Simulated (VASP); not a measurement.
# LuSi2Rh2: the relaxed cell at several levels, part 2 of 3

Aim: relax LuSi2Rh2 at several levels and hold each cell against experiment. The start is a cell from a database of measured crystal structures.

VASP 6.6.1, plane waves and PAW; the level of theory is named at each step.

Still holding for the runs below: The data set Lu_3 holds the 4f electrons frozen in the core, so no f bands or f moments appear. This run has no spin polarisation. Its electron count is odd, so without a moment it is a metal by construction. The k-mesh is coarse for a metal.

So far. Step 2 (Relaxation with PBEsol): It ends with a largest force of 0.009 eV/Å and a pressure of 0.08 GPa. The volume lies -1.1 % from that of the database's start, which holds the thermal and zero-point expansion of its experiment. The conventional cell has a = 3.989 and c = 9.802 Å.

### 3. Relaxation with LDA

This step: LDA, 4f electrons in the core; plane waves and PAW (Lu_3, Si, Rh_pv) (VASP 6.6.1).

LDA, the lowest rung, knows the local density alone.

Contents of INCAR:

```
SYSTEM = LuSi2Rh2
PREC = Accurate
ENCUT = 520
EDIFF = 1E-06
NELM = 100
ISMEAR = -1
SIGMA = 0.05
LREAL = .FALSE.
ALGO = Normal
GGA = CA
NBANDS = 29
LASPH = .TRUE.
LORBIT = 11
LWAVE = .FALSE.
LCHARG = .FALSE.
KPAR = 2
IBRION = 2
NSW = 60
ISIF = 3
EDIFFG = -0.01
```

Contents of POSCAR:

```
LuSi2Rh2
1.0
   -4.0050000000      0.0000000000      0.0000000000
    0.0000000000      4.0050000000      0.0000000000
    2.0025000000     -2.0025000000     -4.9150000000
Lu Si Rh
1 2 2
Direct
    0.0000000000      0.0000000000      0.0000000000
    0.6380000000      0.6380000000      0.2760000000
    0.3620000000      0.3620000000      0.7240000000
    0.7500000000      0.2500000000      0.5000000000
    0.2500000000      0.7500000000      0.5000000000
```

Contents of KPOINTS:

```
Automatic mesh
0
Gamma
6 6 6
0 0 0
```

PAW data sets: Lu_3, Si and Rh_pv (PBE family, release 64).

Run with:

```bash
$ mpirun -np 2 vasp_std
```

Output:

```text
[banner, memory and clock lines left out]
running    2 mpi-ranks, on    1 nodes
 distrk:  each k-point on    1 cores,    2 groups
 distr:  one band on    1 cores,    1 groups

 POSCAR found type information on POSCAR LuSiRh
 POSCAR found :  3 types and       5 ions
 [... a notice as in an earlier step ...]

 LDA part: xc-table for (Slater(with rela. corr.)+CA(PZ))
 , standard interpolation
 POSCAR, INCAR and KPOINTS ok, starting setup
 FFT: planning ... GRIDC
 FFT: planning ... GRID_SOFT
 FFT: planning ... GRID
 WAVECAR not read
 entering main loop
       N       E                     dE             d eps       ncg     rms          rms(c)
DAV:   1     0.379764622687E+03    0.37976E+03   -0.25634E+04  2786   0.181E+03
DAV:   2    -0.243117495250E+02   -0.40408E+03   -0.39098E+03  2760   0.673E+02
DAV:   3    -0.412644297031E+02   -0.16953E+02   -0.16380E+02  2872   0.114E+02
DAV:   4    -0.415440471444E+02   -0.27962E+00   -0.27884E+00  2625   0.119E+01
DAV:   5    -0.415488153837E+02   -0.47682E-02   -0.47315E-02  2367   0.125E+00    0.303E+01
DAV:   6    -0.402765768362E+02    0.12722E+01   -0.14526E+01  2305   0.277E+01    0.125E+01
DAV:   7    -0.398196438955E+02    0.45693E+00   -0.63480E+00  2731   0.211E+01    0.112E+01
DAV:   8    -0.395760297360E+02    0.24361E+00   -0.80527E-01  2576   0.715E+00    0.341E+00
DAV:   9    -0.395701070140E+02    0.59227E-02   -0.14776E-01  2713   0.262E+00    0.910E-01
DAV:  10    -0.395642756561E+02    0.58314E-02   -0.36311E-02  2458   0.152E+00    0.135E-01
DAV:  11    -0.395642878425E+02   -0.12186E-04   -0.11162E-03  2283   0.246E-01    0.649E-02
DAV:  12    -0.395642973769E+02   -0.95343E-05   -0.10490E-04  3002   0.942E-02    0.300E-02
DAV:  13    -0.395642897932E+02    0.75837E-05   -0.28589E-05  2487   0.445E-02    0.527E-03
DAV:  14    -0.395642897329E+02    0.60265E-07   -0.86061E-07  1185   0.660E-03
   1 F= -.39564290E+02 E0= -.39556200E+02  d E =-.395643E+02
 curvature:   0.00 expect dE= 0.000E+00 dE for cont linesearch  0.000E+00
 trial: gam= 0.00000 g(F)=  0.966E+00 g(S)=  0.619E-01 ort = 0.000E+00 (trialstep = 0.100E+01)
 search vector abs. value=  0.103E+01
 bond charge predicted
       N       E                     dE             d eps       ncg     rms          rms(c)
DAV:   1    -0.413204073546E+02   -0.17561E+01   -0.40438E+01  2512   0.582E+01    0.979E+00
DAV:   2    -0.407538199250E+02    0.56659E+00   -0.16091E+01  2888   0.308E+01    0.564E+00
DAV:   3    -0.399715089180E+02    0.78231E+00   -0.31638E+00  2798   0.166E+01    0.239E+00
DAV:   4    -0.399485752816E+02    0.22934E-01   -0.18252E-01  2736   0.315E+00    0.100E+00
DAV:   5    -0.399452098323E+02    0.33654E-02   -0.15840E-02  2508   0.962E-01    0.372E-01
DAV:   6    -0.399450375483E+02    0.17228E-03   -0.24546E-03  2752   0.532E-01    0.583E-02
DAV:   7    -0.399450378964E+02   -0.34812E-06   -0.98433E-05  2400   0.776E-02    0.255E-02
DAV:   8    -0.399450365924E+02    0.13041E-05   -0.10575E-05  2162   0.266E-02    0.505E-03
DAV:   9    -0.399450362854E+02    0.30695E-06   -0.65315E-07  1113   0.132E-02
   2 F= -.39945036E+02 E0= -.39937139E+02  d E =-.380747E+00
[... from here on, the cycles between the ionic steps are left out ...]
   3 F= -.39971537E+02 E0= -.39965518E+02  d E =-.407247E+00
   4 F= -.39980454E+02 E0= -.39972377E+02  d E =-.891701E-02
   5 F= -.40131729E+02 E0= -.40123504E+02  d E =-.160193E+00
   6 F= -.40131785E+02 E0= -.40123597E+02  d E =-.160249E+00
   7 F= -.40134236E+02 E0= -.40126560E+02  d E =-.245102E-02
   8 F= -.40137366E+02 E0= -.40129373E+02  d E =-.558081E-02
   9 F= -.40138101E+02 E0= -.40130326E+02  d E =-.735044E-03
  10 F= -.40138155E+02 E0= -.40130464E+02  d E =-.789204E-03
  11 F= -.40138157E+02 E0= -.40130454E+02  d E =-.790966E-03
  12 F= -.40138174E+02 E0= -.40130506E+02  d E =-.168358E-04
  13 F= -.40138204E+02 E0= -.40130520E+02  d E =-.466705E-04
 curvature:  -0.29 expect dE=-0.694E-05 dE for cont linesearch -0.451E-08
 trial: gam= 0.08339 g(F)=  0.157E-04 g(S)=  0.823E-05 ort = 0.189E-05 (trialstep = 0.778E+00)
 search vector abs. value=  0.259E-04
 bond charge predicted
       N       E                     dE             d eps       ncg     rms          rms(c)
DAV:   1    -0.401382219923E+02   -0.17479E-04   -0.74928E-04  2459   0.188E-01    0.233E-02
DAV:   2    -0.401382144408E+02    0.75515E-05   -0.39206E-05  2833   0.503E-02    0.125E-02
DAV:   3    -0.401382115039E+02    0.29369E-05   -0.92187E-06  2110   0.210E-02    0.399E-03
DAV:   4    -0.401382111878E+02    0.31617E-06   -0.98974E-07   952   0.118E-02
  14 F= -.40138211E+02 E0= -.40130512E+02  d E =-.754504E-05
 trial-energy change:   -0.000008  1 .order   -0.000009   -0.000019    0.000001
 step:   0.7294(harm=  0.7294)  dis= 0.00052  next Energy=   -40.138212 (dE=-0.879E-05)
 reached required accuracy - stopping structural energy minimisation
```

It took 3.6 min on 2 MPI ranks of Intel Xeon Platinum 8488C (Sapphire Rapids), shared host; peak memory 0.41 GiB.

OUTCAR, selected parts (step 3):

```text
The static configuration has the point symmetry D_4h.

 Found     30 irreducible k-points:

   NELECT =      47.0000    total number of electrons

 E-fermi :   8.9793

 k-point     1 :       0.0000    0.0000    0.0000
  band No.  band energies     occupation
    ...
     20       7.0476      2.00000
     21       7.7508      2.00000
     22       8.2011      2.00000
     23       8.2011      2.00000
     24       8.5205      1.99979
     25       9.1097      0.13727
     26      11.2543      0.00000
     27      11.2543      0.00000
     28      12.0260      0.00000
     29      12.5220      0.00000

 k-point     2 :       0.1667    0.0000   -0.0000
  band No.  band energies     occupation
    ...
     20       7.2599      2.00000
     21       7.4513      2.00000
     22       7.5393      2.00000
     23       7.8567      2.00000
     24       8.5363      1.99972
     25       9.6022      0.00001
     26      10.3898      0.00000
     27      11.0823      0.00000
     28      13.1219      0.00000
     29      13.5123      0.00000

  Total       -0.0071962     -0.0071962     -0.0190336      0.0000000      0.0000000     -0.0000000
  in kB       -0.1504975     -0.1504975     -0.3980568      0.0000000      0.0000000     -0.0000000
  external PRESSURE =      -0.2330173 kB  Pullay stress =       0.0000000 kB

  energy-cutoff  :      520.00
  volume of cell :       76.61
      direct lattice vectors                 reciprocal lattice vectors
    -3.966115907 -0.000000000 -0.000000000    -0.252135849 -0.000000000 -0.102662918
     0.000000000  3.966115907 -0.000000000     0.000000000  0.252135849 -0.102662918
     1.983057953 -1.983057953 -4.870307705     0.000000000 -0.000000000 -0.205325836

 POSITION                                       TOTAL-FORCE (eV/Angst)
 -----------------------------------------------------------------------------------
     -0.00000      0.00000     -0.00000        -0.000000     -0.000000      0.000000
     -1.98306      1.98306     -1.17242         0.000000     -0.000000     -0.002258
     -0.00000      0.00000     -3.69789        -0.000000      0.000000      0.002258
     -1.98306      0.00000     -2.43515         0.000000      0.000000      0.000000
      0.00000      1.98306     -2.43515        -0.000000     -0.000000     -0.000000
 -----------------------------------------------------------------------------------
    total drift:                                0.000000      0.000000     -0.000000

  FREE ENERGIE OF THE ION-ELECTRON SYSTEM (eV)
  ---------------------------------------------------
  free  energy   TOTEN  =       -40.1382111878 eV

  energy  without entropy=      -40.1228137088  energy(sigma->0) =      -40.13051245

 total charge
# of ion       s       p       d       tot
------------------------------------------
    1        0.352   6.592   1.053   7.997
    2        0.751   0.938   0.000   1.689
    3        0.751   0.938   0.000   1.689
    4        0.399   6.374   7.312  14.085
    5        0.399   6.374   7.312  14.085
--------------------------------------------------
tot          2.651  21.216  15.678  39.545

[... 8 parts as in an earlier step ...]

[... 5 further parts left out ...]
```

CONTCAR:

```
LuSi2Rh2
   1.00000000000000
    -3.9661159066009266   -0.0000000000000000   -0.0000000000000000
     0.0000000000000000    3.9661159066009266   -0.0000000000000000
     1.9830579533004633   -1.9830579533004633   -4.8703077046064394
  Lu              Si              Rh
     1     2     2
Direct
     0.0000000000000000    0.0000000000000000    0.0000000000000000
     0.6203639209909499    0.6203639209909499    0.2407278419819072
     0.3796360790090499    0.3796360790090499    0.7592721580180928
     0.7500000000000000    0.2500000000000000    0.5000000000000000
     0.2500000000000000    0.7500000000000000    0.5000000000000000
```

The PAW data sets were made with PBE, a small mismatch for LDA.

Step by step:

```csv
step,energy less that of the first step (eV),largest force (eV/Å),pressure (GPa),volume (Å³)
1,0.0000,3.1641,2.77,78.84
2,-0.3807,0.1163,-10.74,81.99
3,-0.4072,0.5593,-8.60,81.34
4,-0.4162,1.6927,7.25,73.51
5,-0.5674,0.2335,-1.31,77.05
6,-0.5675,0.2567,-1.16,76.97
7,-0.5699,0.2902,1.06,76.33
8,-0.5731,0.0592,0.10,76.60
9,-0.5738,0.0294,-0.10,76.66
10,-0.5739,0.0160,-0.17,76.69
11,-0.5739,0.0178,-0.16,76.68
12,-0.5739,0.0085,0.14,76.55
13,-0.5739,0.0128,0.02,76.61
14,-0.5739,0.0023,-0.02,76.61
```

| conventional cell, symmetrised | before | after | change |
| --- | --- | --- | --- |
| a (Å) | 4.005 | 3.966 | -1.0 % |
| b (Å) | 4.005 | 3.966 | -1.0 % |
| c (Å) | 9.830 | 9.741 | -0.9 % |
| volume (Å³/atom) | 15.77 | 15.32 | -2.8 % |

The atoms that moved most (Å, as changes of fractional coordinates times the final cell):

| atom | dx | dy | dz | length |
| --- | --- | --- | --- | --- |
| Si2 | 0.000 | 0.000 | 0.172 | 0.172 |
| Si3 | 0.000 | 0.000 | -0.172 | 0.172 |

The relaxed structure:

```cif
data_structure
_symmetry_space_group_name_H-M 'P 1'
_symmetry_Int_Tables_number 1
_cell_length_a 3.9661
_cell_length_b 3.9661
_cell_length_c 5.6200
_cell_angle_alpha 110.662
_cell_angle_beta 110.662
_cell_angle_gamma 90.000
_cell_volume 76.61
loop_
_atom_site_label
_atom_site_type_symbol
_atom_site_fract_x
_atom_site_fract_y
_atom_site_fract_z
_atom_site_occupancy
Lu1 Lu 0.00000 0.00000 0.00000 1
Si2 Si 0.62036 0.62036 0.24073 1
Si3 Si 0.37964 0.37964 0.75927 1
Rh4 Rh 0.75000 0.25000 0.50000 1
Rh5 Rh 0.25000 0.75000 0.50000 1
```

This step gave:

| Quantity | Value |
| --- | --- |
| free energy (TOTEN) | -40.14 eV |
| energy at zero smearing | -40.13 eV |
| Fermi energy | 8.979 eV |
| pressure | -0.02330 GPa |
| SCF cycles over all ionic steps | 101 |

It ends at 15.32 Å³/atom, -2.8 % from the start, with -0.02 GPa left. The conventional cell has a = 3.966 and c = 9.741 Å.

### 4. Relaxation with PBE

This step: PBE, 4f electrons in the core; plane waves and PAW (Lu_3, Si, Rh_pv) (VASP 6.6.1).

PBE, the usual starting point, adds the gradient of the density.

INCAR: that of step 3 with these lines changed.

```diff
@@ -9,3 +9,3 @@
 ALGO = Normal
-GGA = CA
+GGA = PE
 NBANDS = 29
```

POSCAR is that of step 3.

KPOINTS is that of step 3.

Run with:

```bash
$ mpirun -np 2 vasp_std
```

Output:

```text
[banner, memory and clock lines left out]
running    2 mpi-ranks, on    1 nodes
[...]
LDA part: xc-table for (Slater+PW92), standard interpolation
 POSCAR, INCAR and KPOINTS ok, starting setup
[...]
entering main loop
       N       E                     dE             d eps       ncg     rms          rms(c)
DAV:   1     0.384509154039E+03    0.38451E+03   -0.25710E+04  2786   0.181E+03
DAV:   2    -0.191807695472E+02   -0.40369E+03   -0.39056E+03  2760   0.675E+02
DAV:   3    -0.358616788443E+02   -0.16681E+02   -0.16119E+02  2832   0.114E+02
DAV:   4    -0.361429984347E+02   -0.28132E+00   -0.28043E+00  2632   0.120E+01
[...]
DAV:  12    -0.346176456550E+02   -0.13362E-04   -0.51876E-05  2721   0.622E-02    0.342E-02
DAV:  13    -0.346176368603E+02    0.87947E-05   -0.40751E-05  2570   0.505E-02    0.904E-03
DAV:  14    -0.346176363345E+02    0.52577E-06   -0.93556E-07  1199   0.882E-03
   1 F= -.34617636E+02 E0= -.34610139E+02  d E =-.346176E+02
[... from here on, the cycles between the ionic steps are left out ...]
   2 F= -.34563387E+02 E0= -.34554135E+02  d E =0.542494E-01
   3 F= -.35100202E+02 E0= -.35094614E+02  d E =-.482566E+00
   4 F= -.35293016E+02 E0= -.35284843E+02  d E =-.192814E+00
   5 F= -.35294235E+02 E0= -.35285910E+02  d E =-.194033E+00
   6 F= -.35294534E+02 E0= -.35286772E+02  d E =-.298388E-03
   7 F= -.35296955E+02 E0= -.35288895E+02  d E =-.272000E-02
   8 F= -.35297429E+02 E0= -.35289539E+02  d E =-.473827E-03
   9 F= -.35297477E+02 E0= -.35289674E+02  d E =-.521663E-03
  10 F= -.35297515E+02 E0= -.35289722E+02  d E =-.378531E-04
 trial-energy change:   -0.000038  1 .order   -0.000039   -0.000077   -0.000000
 step:   0.8932(harm=  0.8932)  dis= 0.00105  next Energy=   -35.297516 (dE=-0.386E-04)
 reached required accuracy - stopping structural energy minimisation
```

Wall time 3.3 min (2 MPI ranks); peak memory 0.47 GiB.

OUTCAR, selected parts (step 4):

```text
  Total        0.0193004      0.0193004      0.0110858      0.0000000      0.0000000     -0.0000000
  in kB        0.3843405      0.3843405      0.2207593      0.0000000      0.0000000     -0.0000000
  external PRESSURE =       0.3298134 kB  Pullay stress =       0.0000000 kB

 POSITION                                       TOTAL-FORCE (eV/Angst)
 -----------------------------------------------------------------------------------
      0.00000      0.00000     -0.00000        -0.000000      0.000000      0.000000
     -2.01796      2.01796     -1.19187        -0.000000      0.000000      0.007417
     -0.00000      0.00000     -3.74752         0.000000     -0.000000     -0.007417
     -2.01796      0.00000     -2.46970        -0.000000     -0.000000      0.000000
      0.00000      2.01796     -2.46970         0.000000     -0.000000      0.000000
 -----------------------------------------------------------------------------------
    total drift:                                0.000000      0.000000     -0.000000

  FREE ENERGIE OF THE ION-ELECTRON SYSTEM (eV)
  ---------------------------------------------------
  free  energy   TOTEN  =       -35.2975149175 eV

  energy  without entropy=      -35.2819298443  energy(sigma->0) =      -35.28972238

[... 2 parts as in an earlier step ...]

[... 2 further parts left out ...]
[key lines of the parts left out:]
E-fermi :   8.6854
```

Relaxation path:

```csv
step,energy less that of the first step (eV),largest force (eV/Å),pressure (GPa),volume (Å³)
1,0.0000,3.5668,11.51,78.84
2,0.0542,0.7843,-17.04,92.48
3,-0.4826,1.1969,-5.60,84.97
4,-0.6754,0.0079,-1.40,81.20
5,-0.6766,0.1313,-0.99,80.90
6,-0.6769,0.1811,1.19,79.99
7,-0.6793,0.0293,0.12,80.43
8,-0.6798,0.0250,-0.02,80.50
9,-0.6798,0.0229,-0.07,80.52
10,-0.6799,0.0074,0.03,80.46
```

| conventional cell, symmetrised | before | after | change |
| --- | --- | --- | --- |
| a (Å) | 4.005 | 4.036 | +0.8 % |
| b (Å) | 4.005 | 4.036 | +0.8 % |
| c (Å) | 9.830 | 9.879 | +0.5 % |
| volume (Å³/atom) | 15.77 | 16.09 | +2.1 % |

The atoms that moved most (Å, as changes of fractional coordinates times the final cell):

```csv
atom,dx,dy,dz,length
Si3,0.000,0.000,-0.171,0.171
Si2,0.000,0.000,0.171,0.171
```

Final coordinates:

```cif
data_structure
_symmetry_space_group_name_H-M 'P 1'
_symmetry_Int_Tables_number 1
_cell_length_a 4.0359
_cell_length_b 4.0359
_cell_length_c 5.7046
_cell_angle_alpha 110.717
_cell_angle_beta 110.717
_cell_angle_gamma 90.000
_cell_volume 80.46
loop_
_atom_site_label
_atom_site_type_symbol
_atom_site_fract_x
_atom_site_fract_y
_atom_site_fract_z
_atom_site_occupancy
Lu1 Lu 0.00000 0.00000 0.00000 1
Si2 Si 0.62065 0.62065 0.24130 1
Si3 Si 0.37935 0.37935 0.75870 1
Rh4 Rh 0.75000 0.25000 0.50000 1
Rh5 Rh 0.25000 0.75000 0.50000 1
```

It ends at 16.09 Å³/atom, +2.1 % from the start, with 0.03 GPa left. The conventional cell has a = 4.036 and c = 9.879 Å.

[end of part 2 of 3]

[Lines on the potential files, build, host, timing and source positions are cut from VASP's logs without a mark.]

[Logs are printed without paths, hosts, clocks, repeated set-up lines and the standing remarks that a program may print on its own settings, such as how far it seeks lower states.]

[Hosts, paths, dates, database ids (printed as entryN), source tags and the programs' standing remarks are cut or masked in the printed files.]

[A measured line is paired with the nearest computed mode of its activity, which favours agreement.]

[In band tables of VASP the shares of atoms and orbitals are scaled to a sum of 1 inside the atoms' spheres.]
